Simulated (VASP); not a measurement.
# SmSF (P4/nmm) in VASP: single point with LDA+U

Aim: the single point of SmSF with LDA+U.

Everything below comes from runs of VASP 6.6.1. Logs are shortened: lines on timing, memory, paths and dates and some standing lists are left out, and cuts for length are marked.

## (1) The cell of the first run

It takes space group P4/nmm (No. 129, tetragonal). Conventional cell: a = 3.872 Å, b = 3.872 Å, c = 6.875 Å, α = 90.00°, β = 90.00°, γ = 90.00°. Sm (site symmetry 4mm) has 4 F at 2.50 Å and 5 S at 2.86 to 2.88 Å within 3.3 Å. Within 3.8 Å of S (site symmetry 4mm) lie 5 Sm at 2.86 to 2.88 Å and 4 F at 3.10 Å and 4 S at 3.42 Å. Within 3.3 Å of F (site symmetry -4m2) lie 4 Sm at 2.50 Å and 4 F at 2.74 Å and 4 S at 3.10 Å.

## (2) Single point, LDA+U

Contents of INCAR:

```
SYSTEM = SmSF
PREC = Accurate
ENCUT = 520
EDIFF = 1E-6
ISMEAR = 0
SIGMA = 0.05
LREAL = .FALSE.
LASPH = .TRUE.
NELM = 150
ALGO = Normal
ISIF = 2
LWAVE = .FALSE.
LCHARG = .FALSE.
LMAXMIX = 6
LDAU = .TRUE.
LDAUTYPE = 2
LDAUL = 3 -1 -1
LDAUU = 4 0 0
LDAUJ = 0 0 0
LDAUPRINT = 1
GGA = CA
NBANDS = 38
```

Contents of KPOINTS:

```
regular mesh
0
G
  5 5 3
  0 0 0
```

Contents of POSCAR:

```
SmSF
1.0
    3.8722998800      0.0000000000      0.0000000000
    0.0000000000      3.8722998800      0.0000000000
    0.0000000000      0.0000000000      6.8754997800
Sm S F
2 2 2
Direct
    0.5000000000      0.0000000000      0.2296000000
    0.0000000000      0.5000000000      0.7704000000
    0.5000000000      0.0000000000      0.6487000000
    0.0000000000      0.5000000000      0.3513000000
    0.0000000000      0.0000000000      0.0000000000
    0.5000000000      0.5000000000      0.0000000000
```

Potentials or basis: VASP PAW PBE potentials, release 64 (Sm, S, F).

Started as:

```bash
> cat potpaw_PBE.64/Sm/POTCAR potpaw_PBE.64/S/POTCAR potpaw_PBE.64/F/POTCAR > POTCAR
> mpirun -np 1 vasp_std > vasp.out
```

OUTCAR:

```text
SYSTEM = SmSF
   PREC = Accurate
   ENCUT = 520
   EDIFF = 1E-6
   ISMEAR = 0
   LREAL = .FALSE.
   LASPH = .TRUE.
   NELM = 150
   ISIF = 2
   GGA = CA

 ion  position               nearest neighbor table
   1  0.500  0.000  0.230-   5 2.50   6 2.50   6 2.50   5 2.50   4 2.86   4 2.86   4 2.86   4 2.86
                             3 2.88
   2  0.000  0.500  0.770-   5 2.50   6 2.50   5 2.50   6 2.50   3 2.86   3 2.86   3 2.86   3 2.86
                             4 2.88
   3  0.500  0.000  0.649-   2 2.86   2 2.86   2 2.86   2 2.86   1 2.88
   4  0.000  0.500  0.351-   1 2.86   1 2.86   1 2.86   1 2.86   2 2.88
   5  0.000  0.000  0.000-   1 2.50   2 2.50   2 2.50   1 2.50
   6  0.500  0.500  0.000-   1 2.50   2 2.50   1 2.50   2 2.50

  LATTYP: Found a simple tetragonal cell.
 ALAT       =     3.8722998800
 C/A-ratio  =     1.7755597431

  Lattice vectors:

 A1 = (   3.8722998800,   0.0000000000,   0.0000000000)
 A2 = (   0.0000000000,   3.8722998800,   0.0000000000)
 A3 = (   0.0000000000,   0.0000000000,   6.8754997800)

Analysis of symmetry for initial positions (statically):
=====================================================================
 Subroutine PRICEL returns:
 Original cell was already a primitive cell.

 Routine SETGRP: Setting up the symmetry group for a
 simple tetragonal supercell.

 Subroutine GETGRP returns: Found 16 space group operations
 (whereof  8 operations were pure point group operations)
 out of a pool of 16 trial point group operations.

The static configuration has the point symmetry D_2d.
 The point group associated with its full space group is D_4h.

Analysis of symmetry for dynamics (positions and initial velocities):
=====================================================================
 Subroutine PRICEL returns:
 Original cell was already a primitive cell.

 Routine SETGRP: Setting up the symmetry group for a
 simple tetragonal supercell.

 Subroutine GETGRP returns: Found 16 space group operations
 (whereof  8 operations were pure point group operations)
 out of a pool of 16 trial point group operations.

The dynamic configuration has the point symmetry D_2d.
 The point group associated with its full space group is D_4h.

 Subroutine INISYM returns: Found 16 space group operations
 (whereof  8 operations are pure point group operations),
 and found     1 'primitive' translations

----------------------------------------------------------------------------------------

                                     Primitive cell

  volume of cell :     103.0961

  direct lattice vectors                    reciprocal lattice vectors
     3.872299880  0.000000000  0.000000000     0.258244462  0.000000000  0.000000000
     0.000000000  3.872299880  0.000000000     0.000000000  0.258244462  0.000000000
     0.000000000  0.000000000  6.875499780     0.000000000  0.000000000  0.145443972

  length of vectors
     3.872299880  3.872299880  6.875499780     0.258244462  0.258244462  0.145443972

[... 147 lines left out ...]
  o =  0.0159  v =  0.0000  0.0000  0.0000  0.0000  0.0000  0.0000  0.0000  0.0000 -1.0000 -0.0000 -0.0000  0.0000 -0.0000  0.0000      0.0000  0.0000  0.0000  0.0000  0.0000  0.0000  0.0000  0.0000  0.0000  0.0000  0.0000  0.0000  0.0000  0.0000
  o =  0.0174  v = -0.0000 -0.0000  0.0000  1.0000  0.0000 -0.0000 -0.0000  0.0000  0.0000  0.0000  0.0000  0.0000  0.0000  0.0000      0.0000  0.0000  0.0000  0.0000  0.0000  0.0000  0.0000  0.0000  0.0000  0.0000  0.0000  0.0000  0.0000  0.0000
  o =  0.0174  v =  0.0000  0.0000  0.0000  0.0000  0.0000  0.0000  0.0000 -0.0000 -0.0000  0.0000  1.0000  0.0000 -0.0000 -0.0000      0.0000  0.0000  0.0000  0.0000  0.0000  0.0000  0.0000  0.0000  0.0000  0.0000  0.0000  0.0000  0.0000  0.0000
  o =  0.2897  v =  0.0000  0.0000  0.0000  0.0000  0.0000  0.0000  0.0000 -0.8673 -0.0000  0.4978 -0.0000  0.0000 -0.0000 -0.0000      0.0000  0.0000  0.0000  0.0000  0.0000  0.0000  0.0000  0.0000  0.0000  0.0000  0.0000  0.0000  0.0000  0.0000
  o =  0.2897  v =  0.0000  0.0000  0.0000  0.0000  0.0000  0.0000  0.0000 -0.0000 -0.0000  0.0000  0.0000  0.4978 -0.0000  0.8673      0.0000  0.0000  0.0000  0.0000  0.0000  0.0000  0.0000  0.0000  0.0000  0.0000  0.0000  0.0000  0.0000  0.0000
  o =  0.2897  v = -0.0000 -0.0000  0.0000  0.0000  0.4978 -0.0000  0.8673  0.0000  0.0000  0.0000  0.0000  0.0000  0.0000  0.0000      0.0000  0.0000  0.0000  0.0000  0.0000  0.0000  0.0000  0.0000  0.0000  0.0000  0.0000  0.0000  0.0000  0.0000
  o =  0.2897  v = -0.8673 -0.0000  0.4978 -0.0000  0.0000 -0.0000 -0.0000  0.0000  0.0000  0.0000  0.0000  0.0000  0.0000  0.0000      0.0000  0.0000  0.0000  0.0000  0.0000  0.0000  0.0000  0.0000  0.0000  0.0000  0.0000  0.0000  0.0000  0.0000
  o =  0.9842  v =  0.0000  0.0000  0.0000  0.0000  0.0000  0.0000  0.0000 -0.4978  0.0000 -0.8673  0.0000 -0.0000  0.0000  0.0000      0.0000  0.0000  0.0000  0.0000  0.0000  0.0000  0.0000  0.0000  0.0000  0.0000  0.0000  0.0000  0.0000  0.0000
  o =  0.9842  v = -0.4978  0.0000 -0.8673  0.0000 -0.0000  0.0000  0.0000  0.0000  0.0000  0.0000  0.0000  0.0000  0.0000  0.0000      0.0000  0.0000  0.0000  0.0000  0.0000  0.0000  0.0000  0.0000  0.0000  0.0000  0.0000  0.0000  0.0000  0.0000
  o =  0.9842  v =  0.0000 -0.0000 -0.0000 -0.0000  0.8673 -0.0000 -0.4978  0.0000  0.0000  0.0000  0.0000  0.0000  0.0000  0.0000      0.0000  0.0000  0.0000  0.0000  0.0000  0.0000  0.0000  0.0000  0.0000  0.0000  0.0000  0.0000  0.0000  0.0000
  o =  0.9842  v =  0.0000  0.0000  0.0000  0.0000  0.0000  0.0000  0.0000  0.0000 -0.0000 -0.0000 -0.0000  0.8673 -0.0000 -0.4978      0.0000  0.0000  0.0000  0.0000  0.0000  0.0000  0.0000  0.0000  0.0000  0.0000  0.0000  0.0000  0.0000  0.0000

atom =   2  type =  1  l = 3

 onsite density matrix

spin component  1

  0.4618 -0.0000  0.2998 -0.0000  0.0000  0.0000  0.0000
 -0.0000  0.0159 -0.0000 -0.0000 -0.0000  0.0000  0.0000
  0.2998 -0.0000  0.8121 -0.0000  0.0000 -0.0000  0.0000
 -0.0000 -0.0000 -0.0000  0.0174  0.0000 -0.0000  0.0000
  0.0000 -0.0000  0.0000  0.0000  0.8121  0.0000 -0.2998
  0.0000  0.0000 -0.0000 -0.0000  0.0000  0.0126 -0.0000
  0.0000  0.0000  0.0000  0.0000 -0.2998 -0.0000  0.4618

spin component  2

  0.4618 -0.0000  0.2998 -0.0000  0.0000  0.0000  0.0000
 -0.0000  0.0159 -0.0000 -0.0000 -0.0000  0.0000  0.0000
  0.2998 -0.0000  0.8121 -0.0000  0.0000 -0.0000  0.0000
 -0.0000 -0.0000 -0.0000  0.0174  0.0000 -0.0000  0.0000
  0.0000 -0.0000  0.0000  0.0000  0.8121  0.0000 -0.2998
  0.0000  0.0000 -0.0000 -0.0000  0.0000  0.0126 -0.0000
  0.0000  0.0000  0.0000  0.0000 -0.2998 -0.0000  0.4618

 occupancies and eigenvectors

  o =  0.0126  v =  0.0000 -0.0000 -0.0000 -0.0000  0.0000 -1.0000  0.0000  0.0000  0.0000  0.0000  0.0000  0.0000  0.0000  0.0000      0.0000  0.0000  0.0000  0.0000  0.0000  0.0000  0.0000  0.0000  0.0000  0.0000  0.0000  0.0000  0.0000  0.0000
  o =  0.0126  v =  0.0000  0.0000  0.0000  0.0000  0.0000  0.0000  0.0000  0.0000 -0.0000 -0.0000 -0.0000  0.0000 -1.0000  0.0000      0.0000  0.0000  0.0000  0.0000  0.0000  0.0000  0.0000  0.0000  0.0000  0.0000  0.0000  0.0000  0.0000  0.0000
  o =  0.0159  v =  0.0000 -1.0000 -0.0000  0.0000 -0.0000  0.0000 -0.0000  0.0000  0.0000  0.0000  0.0000  0.0000  0.0000  0.0000      0.0000  0.0000  0.0000  0.0000  0.0000  0.0000  0.0000  0.0000  0.0000  0.0000  0.0000  0.0000  0.0000  0.0000
  o =  0.0159  v =  0.0000  0.0000  0.0000  0.0000  0.0000  0.0000  0.0000  0.0000 -1.0000 -0.0000  0.0000 -0.0000  0.0000 -0.0000      0.0000  0.0000  0.0000  0.0000  0.0000  0.0000  0.0000  0.0000  0.0000  0.0000  0.0000  0.0000  0.0000  0.0000
  o =  0.0174  v =  0.0000  0.0000  0.0000  1.0000 -0.0000 -0.0000 -0.0000  0.0000  0.0000  0.0000  0.0000  0.0000  0.0000  0.0000      0.0000  0.0000  0.0000  0.0000  0.0000  0.0000  0.0000  0.0000  0.0000  0.0000  0.0000  0.0000  0.0000  0.0000
  o =  0.0174  v =  0.0000  0.0000  0.0000  0.0000  0.0000  0.0000  0.0000  0.0000  0.0000  0.0000  1.0000 -0.0000 -0.0000 -0.0000      0.0000  0.0000  0.0000  0.0000  0.0000  0.0000  0.0000  0.0000  0.0000  0.0000  0.0000  0.0000  0.0000  0.0000
  o =  0.2897  v =  0.0000  0.0000  0.0000  0.0000  0.0000  0.0000  0.0000  0.8673  0.0000 -0.4978  0.0000 -0.0000  0.0000  0.0000      0.0000  0.0000  0.0000  0.0000  0.0000  0.0000  0.0000  0.0000  0.0000  0.0000  0.0000  0.0000  0.0000  0.0000
  o =  0.2897  v =  0.8673  0.0000 -0.4978  0.0000 -0.0000  0.0000  0.0000  0.0000  0.0000  0.0000  0.0000  0.0000  0.0000  0.0000      0.0000  0.0000  0.0000  0.0000  0.0000  0.0000  0.0000  0.0000  0.0000  0.0000  0.0000  0.0000  0.0000  0.0000
  o =  0.2897  v =  0.0000  0.0000  0.0000  0.0000  0.0000  0.0000  0.0000 -0.0000 -0.0000 -0.0000  0.0000  0.4978  0.0000  0.8673      0.0000  0.0000  0.0000  0.0000  0.0000  0.0000  0.0000  0.0000  0.0000  0.0000  0.0000  0.0000  0.0000  0.0000
  o =  0.2897  v = -0.0000 -0.0000 -0.0000  0.0000  0.4978  0.0000  0.8673  0.0000  0.0000  0.0000  0.0000  0.0000  0.0000  0.0000      0.0000  0.0000  0.0000  0.0000  0.0000  0.0000  0.0000  0.0000  0.0000  0.0000  0.0000  0.0000  0.0000  0.0000
  o =  0.9842  v =  0.0000  0.0000  0.0000  0.0000  0.0000  0.0000  0.0000 -0.4978  0.0000 -0.8673  0.0000 -0.0000  0.0000 -0.0000      0.0000  0.0000  0.0000  0.0000  0.0000  0.0000  0.0000  0.0000  0.0000  0.0000  0.0000  0.0000  0.0000  0.0000
  o =  0.9842  v = -0.4978  0.0000 -0.8673  0.0000 -0.0000  0.0000 -0.0000  0.0000  0.0000  0.0000  0.0000  0.0000  0.0000  0.0000      0.0000  0.0000  0.0000  0.0000  0.0000  0.0000  0.0000  0.0000  0.0000  0.0000  0.0000  0.0000  0.0000  0.0000
  o =  0.9842  v =  0.0000  0.0000 -0.0000  0.0000  0.8673  0.0000 -0.4978  0.0000  0.0000  0.0000  0.0000  0.0000  0.0000  0.0000      0.0000  0.0000  0.0000  0.0000  0.0000  0.0000  0.0000  0.0000  0.0000  0.0000  0.0000  0.0000  0.0000  0.0000
  o =  0.9842  v =  0.0000  0.0000  0.0000  0.0000  0.0000  0.0000  0.0000  0.0000  0.0000 -0.0000  0.0000  0.8673  0.0000 -0.4978      0.0000  0.0000  0.0000  0.0000  0.0000  0.0000  0.0000  0.0000  0.0000  0.0000  0.0000  0.0000  0.0000  0.0000

 number of electron      58.0000035 magnetization

 Free energy of the ion-electron system (eV)
  ---------------------------------------------------
  ext. energy  EPLUGINS =         0.00000000
  ---------------------------------------------------
  free energy    TOTEN  =       -36.15748855 eV

  energy without entropy =      -36.10918362  energy(sigma->0) =      -36.13333609

 E-fermi :   4.1666     XC(G=0): -11.2086

 val. band max:        4.1615302629   @ k =   0.4000   0.4000   0.3333
 cond. band min:       4.1687045049   @ k =   0.4000   0.0000   0.0000
 fundamental gap:      0.0071742420
 Fermi energy:         4.1666080385

 k-point     1 :       0.0000    0.0000    0.0000
  band No.  band energies     occupation
      1     -35.3684      2.00000
      2     -35.3424      2.00000
      3     -20.0053      2.00000
      4     -19.2098      2.00000
      5     -15.0492      2.00000
      6     -15.0492      2.00000
[... 481 lines left out ...]
     37       5.6615      0.00000
     38       5.6635      0.00000

------------------------ aborting loop because EDIFF is reached ----------------------------------------

  FORCE on cell =-STRESS in cart. coord.  units (eV):
  Direction    XX          YY          ZZ          XY          YZ          ZX
  --------------------------------------------------------------------------------------
  -------------------------------------------------------------------------------------
  Total       -4.1796364     -4.1796364     -3.8494151      0.0000000     -0.0000000      0.0000000
  in kB      -64.9541411    -64.9541411    -59.8222976      0.0000000     -0.0000000      0.0000000
  external PRESSURE =     -63.2435266 kB  Pullay stress =       0.0000000 kB

 VOLUME and BASIS-vectors are now :
 -----------------------------------------------------------------------------
  energy-cutoff  :      520.00
  volume of cell :      103.10
      direct lattice vectors                 reciprocal lattice vectors
     3.872299880  0.000000000  0.000000000     0.258244462  0.000000000  0.000000000
     0.000000000  3.872299880  0.000000000     0.000000000  0.258244462  0.000000000
     0.000000000  0.000000000  6.875499780     0.000000000  0.000000000  0.145443972

 POSITION                                       TOTAL-FORCE (eV/Angst)
 -----------------------------------------------------------------------------------
      1.93615      0.00000      1.57861        -0.000000      0.000000     -0.264097
      0.00000      1.93615      5.29689        -0.000000      0.000000      0.264097
      1.93615      0.00000      4.46014         0.000000     -0.000000     -0.018233
      0.00000      1.93615      2.41536        -0.000000     -0.000000      0.018233
      0.00000      0.00000      0.00000        -0.000000      0.000000      0.000000
      1.93615      1.93615      0.00000         0.000000     -0.000000      0.000000
 -----------------------------------------------------------------------------------
    total drift:                                0.000000      0.000000      0.000000

  FREE ENERGIE OF THE ION-ELECTRON SYSTEM (eV)
  ---------------------------------------------------
  free  energy   TOTEN  =       -36.1574885544 eV

  energy  without entropy=      -36.1091836170  energy(sigma->0) =      -36.13333609
```

It took 5.7 min on 1 thread of AMD EPYC 7R13 (Zen 3), shared host; peak memory 0.18 GiB.

Results:

| Quantity | Value |
| --- | --- |
| Free energy | -36.1575 eV |
| Pressure | -6.3 GPa |
| Largest force | 0.264 eV/Å |
| Band gap on the k mesh | zero (band 29 reaches 4.21 eV, above the bottom of band 30 at 4.16 eV) |

Forces on the atoms (eV/Å):
```
Sm   0.000  0.000 -0.264
Sm   0.000  0.000  0.264
S    0.000  0.000 -0.018
S    0.000  0.000  0.018
F    0.000  0.000  0.000
F    0.000  0.000  0.000
```

Eigenvalues of the final occupation matrices:
```tsv
site	spin	trace	eigenvalues
site 1 f	1	2.59	0.01 0.02 0.02 0.29 0.29 0.98 0.98
site 1 f	2	2.59	0.01 0.02 0.02 0.29 0.29 0.98 0.98
site 2 f	1	2.59	0.01 0.02 0.02 0.29 0.29 0.98 0.98
site 2 f	2	2.59	0.01 0.02 0.02 0.29 0.29 0.98 0.98
```

Caveat: the PAW data sets were made with another functional, which shifts forces and pressure a little; spin-orbit coupling is left out, which moves the levels of the heavy elements; the run has no spin polarisation; U without spin polarisation on a metal has little footing. Spin polarisation is off, so any magnetic state and its effect on volume and gap are missing.
